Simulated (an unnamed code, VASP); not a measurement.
# BN: VASP beside the unnamed code, part 2 of 2

One calculation is typed for both programs; each brings its own data sets. How far apart do they land? The cell is taken from a series of runs on this material, whose earlier steps may have relaxed, scaled, displaced or heated it; both programs get it as it stands.

VASP 6.6.1 and the unnamed code.

So far: The starting structure; VASP: relaxation of cell and atoms, LDA; the unnamed code: relaxation of cell and atoms, LDA; Side by side.

## Step 5: VASP: zone-centre phonons, LDA

Level of this step: LDA; plane waves and PAW (B, N) (VASP).

Second derivatives magnify differences that forces hide, and they need a tight electronic threshold.

INCAR reads:

```
SYSTEM = BN
PREC = Accurate
ENCUT = 600
EDIFF = 1E-08
NELM = 120
ISMEAR = 0
SIGMA = 0.01
LREAL = .FALSE.
ALGO = Normal
GGA = CA
NBANDS = 10
LORBIT = 11
LWAVE = .FALSE.
LCHARG = .FALSE.
ISIF = 2
IBRION = 8
LEPSILON = .TRUE.
LASPH = .TRUE.
GGA_COMPAT = .FALSE.
EFERMI = MIDGAP
KPAR = 2
```

POSCAR reads:

```
BN
1.0
    1.2443927207      0.7184503130      3.2241317688
   -1.2443927207      0.7184503130      3.2241317688
    0.0000000000     -1.4369011039      3.2241316623
B N
1 1
Direct
    0.0002609157      0.0002609157      0.0002609157
    0.6673060843      0.6673060843      0.6673060843
```

KPOINTS reads:

```
Automatic mesh
0
Gamma
12 12 12
0 0 0
```

The projector-augmented-wave data sets are B and N (LDA family, release 64).

Started as:

```sh
mpirun -np 2 vasp_std
```

Numbers of over 12 decimals in the logs are rounded to 6 here.

The log of the run:

```text
[... set-up lines as in an earlier step ...]
 entering main loop
       N       E                     dE             d eps       ncg     rms          rms(c)
DAV:   1     0.142028869488E+02    0.14203E+02   -0.51218E+03  3852   0.841E+02
DAV:   2    -0.205841619613E+02   -0.34787E+02   -0.32750E+02  4610   0.166E+02
DAV:   3    -0.213169322322E+02   -0.73277E+00   -0.73154E+00  4578   0.227E+01
DAV:   4    -0.213188677382E+02   -0.19355E-02   -0.19354E-02  4292   0.138E+00
[...]
DAV:  11    -0.192940161921E+02   -0.24508E-05   -0.56381E-06  4302   0.173E-02    0.133E-02
DAV:  12    -0.192940159574E+02    0.23469E-06   -0.18806E-06  4194   0.918E-03    0.423E-04
DAV:  13    -0.192940159624E+02   -0.49330E-08   -0.39086E-08  4300   0.196E-03
   1 F= -.19294016E+02 E0= -.19294016E+02  d E =0.000000E+00
 Linear response reoptimize wavefunctions to high precision
DAV:   1    -0.192940159627E+02   -0.35436E-09   -0.80780E-10  4250   0.248E-04
DAV:   2    -0.192940159627E+02   -0.90949E-12   -0.51102E-12  2128   0.230E-05
 Linear response G [H, r] |phi>, progress :
  Direction:   1
[...]
RMM:  10    -0.233074559337E+00    0.55266E-08   -0.82315E-09 28913   0.588E-06    0.812E-07
 first order change of Fermi-energy   0.89602E-04
 force on displaced ion       2 direction 1 : -42.997  -0.026   0.000
 Born effective charge ion    2 direction 1 :  -2.689   0.004   0.000
 Linear response progress:
  Degree of freedom:   4/  4
       N       E                     dE             d eps       ncg     rms          rms(c)
RMM:   1    -0.240030743981E+00   -0.24003E+00    0.15004E-01  6928   0.312E+00
RMM:   2    -0.240562464479E+00   -0.53172E-03   -0.78967E-04  5921   0.255E-01    0.195E-01
RMM:   3    -0.241015185197E+00   -0.45272E-03   -0.84203E-04  5769   0.194E-01    0.882E-02
RMM:   4    -0.242235564404E+00   -0.12204E-02   -0.50005E-04  5786   0.149E-01    0.116E-02
[...]
RMM:   9    -0.242228158199E+00    0.12601E-06   -0.13360E-10  6066   0.253E-05    0.189E-06
RMM:  10    -0.242228187665E+00   -0.29466E-07   -0.11336E-10  6000   0.657E-06    0.789E-07
RMM:  11    -0.242228187839E+00   -0.17444E-09   -0.14905E-10  4446   0.410E-06    0.381E-08
 first order change of Fermi-energy   0.90702E+00
 force on displaced ion       2 direction 3 :   0.000   0.000 -12.884
 Born effective charge ion    2 direction 3 :   0.000   0.000  -0.760
 Born effective charges drift removed
 Linear response finished
```

Parts of OUTCAR (step 5):

```text
  Total        0.0517975      0.0517975     -0.0248529      0.0000000      0.0000000     -0.0000000
  in kB        4.7984548      4.7984548     -2.3023387      0.0000000      0.0000004     -0.0000000
  external PRESSURE =       2.4315236 kB  Pullay stress =       0.0000000 kB

 POSITION                                       TOTAL-FORCE (eV/Angst)
 -----------------------------------------------------------------------------------
      0.00000     -0.00000      0.00252         0.000000      0.000000     -0.000725
      0.00000     -0.00000      6.45445         0.000000     -0.000000      0.000725
 -----------------------------------------------------------------------------------
    total drift:                                0.000000     -0.000000     -0.000018

 MACROSCOPIC STATIC DIELECTRIC TENSOR (including local field effects in DFT)
 ------------------------------------------------------
           4.964106     0.000000     0.000000
           0.000000     4.964106     0.000000
           0.000000     0.000000     2.832372
 ------------------------------------------------------

 MACROSCOPIC STATIC DIELECTRIC TENSOR IONIC CONTRIBUTION
 ------------------------------------------------------
           1.759985     0.000000    -0.000000
           0.000000     1.759985     0.000000
          -0.000000     0.000000     0.469744
 ------------------------------------------------------

[... 1 part as in an earlier step ...]

[... 1 further part left out ...]
```

## Step 6: unnamed code: zone-centre phonons, LDA

The same cell, functional (in two slightly different forms) and mesh now go to the unnamed code, which takes its cutoff from its data sets.

The cell is taken from a series of runs on this material, whose earlier steps may have relaxed, scaled, displaced or heated it; both programs get it as it stands.

input.yaml reads:

```yaml
crystal:
  lattice:
    - [1.2443927207, 0.718450313, 3.2241317688]
    - [-1.2443927207, 0.718450313, 3.2241317688]
    - [0.0, -1.4369011039, 3.2241316623]
  atoms:
    - { symbol: B, position: [0.0002609157, 0.0002609157, 0.0002609157] }
    - { symbol: "N", position: [0.6673060843, 0.6673060843, 0.6673060843] }
kpoints:
  mp_grid: { grid: [12, 12, 12] }
hamiltonian:
  xc: lda
  pseudopotentials: { kind: nc }
scf:
  occupations: { method: fixed }
output:
  eigenvalues: true
phonons:
  method: dfpt
  dielectric: true
  rigid_motions: translations
  dynamical_quadrupoles: true
```

Started as:

```sh
dft run input.yaml --threads 4 --pin off --max-ram 9216MiB --backend cpu --events-out ev --progress --plain --runs-dir out
```

The log of the run:

```text
[...]
Crystal: 2 atoms, lattice volume = 17.295 Å³
Basis set: ecut = 1142.878222 eV, 1505 PW (Γ), exchange–correlation on 80×80×80 points (8 copies of the dense FFT grid, shifted against one another)
Bands: 8, of which v1, the nominal top of the filled ones, is band 4 counted from 1 (3 counted from 0)
Symmetry: 6 space group operations
k-points: 476 of 1728 (irreducible under 2 space group operations, time reversal used)
[...]
Born charges from the same solves miss those of the field response on the same k-mesh (before the sum rule is enforced) by 7.81e-5 e
  Clamped-ion proper piezoelectric tensor, from the sum of Q over the cell (C/m²):
                    xx        yy        zz        yz        xz        xy
      x       -0.00000  -0.00000  -0.00000  -0.00000  -0.02217  -1.13175
      y       -1.13175   1.13175  -0.00000  -0.02217   0.00000   0.00000
      z       -0.04426  -0.04426   0.12129  -0.00000  -0.00000  -0.00000
[key lines of the parts left out:]
SCF converged after 9 iterations
Free energy (F): -365.214821 eV
Fermi energy:    4.846722 eV
```

Elapsed: 30 min, on 4 threads of AMD EPYC (Zen 3), shared host; peak memory 5.6 GiB.

## Step 7: Differences

The two programs side by side:

```tsv
quantity	unnamed code	VASP	difference
ε∞ xx	4.90	4.96	-1.37 %
ε∞ yy	4.90	4.96	-1.37 %
ε∞ zz	2.81	2.83	-0.67 %
Born charge of B1 (mean of the diagonal) (e)	2.04	2.05	0.00
Born charge of N2 (mean of the diagonal) (e)	-2.04	-2.05	0.00
optical mode 1 (cm⁻¹)	763.1	757.8	+0.71 %
optical mode 2 to 3 (cm⁻¹)	1387.9	1384.3	+0.26 %
```

Modes are paired by rising frequency, not by their patterns, so a pair may set unlike modes beside each other; they are those without the splitting of longitudinal modes.

## Step 8: Summary of results

```yaml
difference_in_volume_relaxation_of_cell_and_atoms_lda: 0.51 %
r_m_s_difference_of_the_optical_zone_centre_modes_each_program_s_sorted_by_frequency_zone_centre_phonons_lda: 4.3 cm⁻¹
difference_in_eps_infinity_xx_zone_centre_phonons_lda: -1.4 %
```

**Reading.** The difference in volume is 0.51 % (relaxation of cell and atoms, LDA), within the 1.2 % picked in this series as the mark of a large difference, as far as the stopping tolerances let one tell. Among the rows given in per cent, the largest difference of the zone-centre phonons, LDA pair is in ε∞ xx, -1.4 %. 1 further pair of this series is not shown here. How closely two codes agree says nothing of how well the functional describes the real material.

[Lines on the potential files, build, host, timing and source positions are cut from VASP's logs without a mark.]

[Logs are printed without paths, hosts, clocks, repeated set-up lines and the standing remarks that a program may print on its own settings, such as how far it seeks lower states.]

[Hosts, paths, dates, database ids (printed as entryN), source tags and the programs' standing remarks are cut or masked in the printed files.]

[VASP runs that did not converge can be left out without a line of their own.]
